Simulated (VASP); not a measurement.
# NbB2 (P6/mmm) in VASP: a series of runs, part 2 of 2

VASP 6.6.1.

### Step 3. Relaxation of cell and atoms, r2SCAN+rVV10

This run uses another cell than the first one, of 9.09 Å³/atom, 0.988 times its volume.

File POSCAR:

```
NbB2
1.0
    3.0860000000      0.0000000000      0.0000000000
   -1.5430000000      2.6725543961      0.0000000000
    0.0000000000      0.0000000000      3.3060000000
Nb B
1 2
Direct
    0.0000000000      0.0000000000      0.0000000000
    0.3333333333      0.6666666667      0.5000000000
    0.6666666667      0.3333333333      0.5000000000
```

File INCAR.step1:

```
SYSTEM = NbB2
PREC     = Accurate       ! precision mode
ENCUT    = 600            ! plane-wave cutoff, eV
ISMEAR   = 0              ! smearing method
SIGMA    = 0.1            ! smearing width, eV
LREAL    = .False.        ! projectors in reciprocal space
LASPH    = .True.         ! aspherical terms in the spheres
NELM     = 60             ! most SCF steps
GGA      = PE             ! functional
ALGO     = Normal         ! electronic algorithm
EDIFF    = 1E-4           ! SCF threshold, eV
LWAVE    = .True.         ! write WAVECAR
LCHARG   = .False.        ! write CHGCAR
```

File INCAR.step2:

```
SYSTEM = NbB2
PREC     = Accurate       ! precision mode
ENCUT    = 600            ! plane-wave cutoff, eV
EDIFF    = 1E-7           ! SCF threshold, eV
ISMEAR   = 0              ! smearing method
SIGMA    = 0.1            ! smearing width, eV
LREAL    = .False.        ! projectors in reciprocal space
LASPH    = .True.         ! aspherical terms in the spheres
NELM     = 60             ! most SCF steps
ALGO     = Normal         ! electronic algorithm
ISIF     = 3              ! what is computed and relaxed
LWAVE    = .False.        ! write WAVECAR
LCHARG   = .False.        ! write CHGCAR
METAGGA  = R2SCAN         ! meta-GGA
LMIXTAU  = .True.       
LUSE_VDW = .True.       
IVDW_NL  = 2            
BPARAM   = 11.95        
CPARAM   = 0.0093       
IBRION   = 2              ! ionic algorithm
NSW      = 80             ! ionic steps
EDIFFG   = -0.005         ! ionic threshold
ISTART   = 1
```

File KPOINTS:

```
Automatic mesh
0
Gamma
  15 15 10
  0 0 0
```

Potentials or basis: VASP PAW PBE potentials, release 64 (Nb_sv, B).

Command:

```sh
$ cat potpaw_PBE.64/Nb_sv/POTCAR potpaw_PBE.64/B/POTCAR > POTCAR
$ cp INCAR.step1 INCAR
$ mpirun -np 1 vasp_std > vasp.out
$ cp INCAR.step2 INCAR
$ mpirun -np 1 vasp_std > vasp.out
```

OUTCAR:

```text
SYSTEM = NbB2
   PREC = Accurate
   ENCUT = 600
   EDIFF = 1E-7
   ISMEAR = 0
   LREAL = .False.
   LASPH = .True.
   NELM = 60
   ISIF = 3
   METAGGA = R2SCAN
   IVDW_NL = 2
   BPARAM = 11.95
   IBRION = 2
   NSW = 80
   EDIFFG = -0.005
   ISTART = 1

 ion  position               nearest neighbor table
   1  0.000  0.000  0.000-   2 2.43   3 2.43   2 2.43   3 2.43   3 2.43   3 2.43   2 2.43   2 2.43
                             3 2.43   3 2.43   2 2.43   2 2.43
   2  0.333  0.667  0.500-   3 1.78   3 1.78   3 1.78   1 2.43   1 2.43   1 2.43   1 2.43   1 2.43
                             1 2.43
   3  0.667  0.333  0.500-   2 1.78   2 1.78   2 1.78   1 2.43   1 2.43   1 2.43   1 2.43   1 2.43
                             1 2.43

  LATTYP: Found a hexagonal cell.
 ALAT       =     3.0860000000
 C/A-ratio  =     1.0712896954

  Lattice vectors:

 A1 = (   3.0860000000,   0.0000000000,   0.0000000000)
 A2 = (  -1.5430000000,   2.6725543961,   0.0000000000)
 A3 = (   0.0000000000,   0.0000000000,   3.3060000000)

Analysis of symmetry for initial positions (statically):
=====================================================================
 Subroutine PRICEL returns:
 Original cell was already a primitive cell.

[... 184 lines left out ...]
  in kB       39.5189627     39.5189627     31.1608737     -0.0000000     -0.0000000      0.0000000
  external PRESSURE =      36.7329330 kB  Pullay stress =       0.0000000 kB
[... 135 lines left out ...]
--------------------------------------- Ionic step        5  -------------------------------------------

 number of electron      19.0000000 magnetization

 Free energy of the ion-electron system (eV)
  ---------------------------------------------------
  ext. energy  EPLUGINS =         0.00000000
  ---------------------------------------------------
  free energy    TOTEN  =       -41.59310645 eV

  energy without entropy =      -41.58798804  energy(sigma->0) =      -41.59054725

 E-fermi :  12.7099     XC(G=0): -14.2005

 val. band max:       12.6930749432   @ k =   0.2000   0.0667   0.4000
 cond. band min:      12.7102847334   @ k =   0.4000   0.0667   0.1000
 fundamental gap:      0.0172097902
 Fermi energy:        12.7098521229

 k-point     1 :       0.0000    0.0000    0.0000
  band No.  band energies     occupation
      1     -44.9732      2.00000
      2     -20.4510      2.00000
      3     -19.9733      2.00000
      4     -19.9733      2.00000
      5      -2.6008      2.00000
      6       8.1387      2.00000
      7       8.1387      2.00000
      8       8.2266      2.00000
      9       9.2547      2.00000
     10      14.0149      0.00000
     11      14.0149      0.00000
     12      16.0312      0.00000
     13      16.0312      0.00000
[... 354 lines left out ...]
  band No.  band energies     occupation
      1     -44.8675      2.00000
      2     -20.6794      2.00000
      3     -20.3370      2.00000
      4     -20.2984      2.00000
      5       2.1717      2.00000
      6       2.3591      2.00000
      7       5.2515      2.00000
      8       7.7125      2.00000
      9      10.1924      2.00000
     10      10.8527      2.00000
     11      13.7614      0.00000
     12      15.0112      0.00000
     13      18.1984      0.00000

 [... further k-points ...]
[... 5 lines left out ...]
  --------------------------------------------------------------------------------------
  -------------------------------------------------------------------------------------
  Total        0.0132878      0.0132878      0.0035959      0.0000000     -0.0000000      0.0000000
  in kB        0.7717604      0.7717604      0.2088539      0.0000000     -0.0000000      0.0000000
  external PRESSURE =       0.5841249 kB  Pullay stress =       0.0000000 kB
[... 18 lines left out ...]
  FREE ENERGIE OF THE ION-ELECTRON SYSTEM (eV)
  ---------------------------------------------------
  free  energy   TOTEN  =       -41.5931064531 eV

  energy  without entropy=      -41.5879880378  energy(sigma->0) =      -41.59054725

 reached required accuracy - stopping structural energy minimisation
```

OUTCAR.step1:

```text
SYSTEM = NbB2
   PREC = Accurate
   ENCUT = 600
   ISMEAR = 0
   LREAL = .False.
   LASPH = .True.
   NELM = 60
[... 612 lines left out ...]
      0.00000      0.00000      0.00000        -0.000000      0.000000      0.000000
     -0.00000      1.78170      1.65300        -0.000000      0.000000      0.000000
      1.54300      0.89085      1.65300         0.000000     -0.000000     -0.000000
 -----------------------------------------------------------------------------------
    total drift:                               -0.000000      0.000000      0.000000

  FREE ENERGIE OF THE ION-ELECTRON SYSTEM (eV)
  ---------------------------------------------------
  free  energy   TOTEN  =       -25.8194558861 eV

  energy  without entropy=      -25.8139795152  energy(sigma->0) =      -25.81671770
```

OSZICAR.step1:

```text
N       E                     dE             d eps       ncg     rms          rms(c)
DAV:   1     0.166999306680E+03    0.16700E+03   -0.11015E+04  4212   0.161E+03
DAV:   2    -0.181563530117E+02   -0.18516E+03   -0.18064E+03  4812   0.517E+02
DAV:   3    -0.286999233981E+02   -0.10544E+02   -0.10252E+02  6423   0.972E+01
DAV:   4    -0.291966028915E+02   -0.49668E+00   -0.49544E+00  6550   0.209E+01
DAV:   5    -0.292112279448E+02   -0.14625E-01   -0.14542E-01  6540   0.311E+00    0.120E+01
DAV:   6    -0.257904564169E+02    0.34208E+01   -0.16337E+01  6961   0.332E+01    0.299E+00
DAV:   7    -0.258171086487E+02   -0.26652E-01   -0.49294E-01  5100   0.714E+00    0.189E+00
DAV:   8    -0.258195390847E+02   -0.24304E-02   -0.87100E-02  8027   0.262E+00    0.409E-01
DAV:   9    -0.258196356105E+02   -0.96526E-04   -0.27445E-03  6211   0.648E-01    0.124E-01
DAV:  10    -0.258194495727E+02    0.18604E-03   -0.34916E-04  4652   0.183E-01    0.373E-02
DAV:  11    -0.258194558861E+02   -0.63134E-05   -0.50472E-05  3026   0.124E-01
   1 F= -.25819456E+02 E0= -.25816718E+02  d E =-.547637E-02
```

Run time: 10 min. Hardware: 1 thread of Intel Xeon 6975P-C (Granite Rapids), shared host; peak memory 0.33 GiB.

Results:

```
Free energy                            : -41.5931 eV
Relaxed volume                         : 9.20 Å³/atom
Relaxed cell                           : a = 3.099 Å, b = 3.099 Å, c = 3.316 Å, α = 90.00°, β = 90.00°, γ = 120.00°
Space group after relaxing (to 0.05 Å) : P6/mmm (No. 191)
Energy gained by relaxing              : 1.2 meV/atom
Ionic steps                            : 5
Pressure after relaxing                : 0.1 GPa
```

The path:
```csv
step,energy change (eV),largest force (eV/Å),pressure (GPa),volume (Å³)
1,0.0000,0.0000,3.67,27.27
2,0.0048,0.0000,-5.29,28.10
3,-0.0037,0.0000,-0.02,27.59
4,-0.0037,0.0000,0.06,27.59
5,-0.0037,0.0000,0.06,27.59
```

Final structure:
```
Nb B
1.0
     3.09929    0.00000    0.00000
    -1.54965    2.68407    0.00000
     0.00000    0.00000    3.31607
Nb B
1 2
Direct
  0.00000 0.00000 0.00000
  0.33333 0.66667 0.50000
  0.66667 0.33333 0.50000
```

Levels at points of the mesh, in eV from the Fermi level:
| k point | band 6 | band 7 | band 8 | band 9 | band 10 | band 11 | band 12 | band 13 |
| --- | --- | --- | --- | --- | --- | --- | --- | --- |
| (0.00, 0.00, 0.00) | -4.57 | -4.57 | -4.48 | -3.46 | 1.31 | 1.31 | 3.32 | 3.32 |
| (0.00, 0.00, 0.50) | -9.16 | -2.11 | -2.11 | -1.89 | -1.89 | -1.23 | -1.23 | 0.72 |

Caveat: the PAW data sets were made with another functional, which shifts forces and pressure a little.
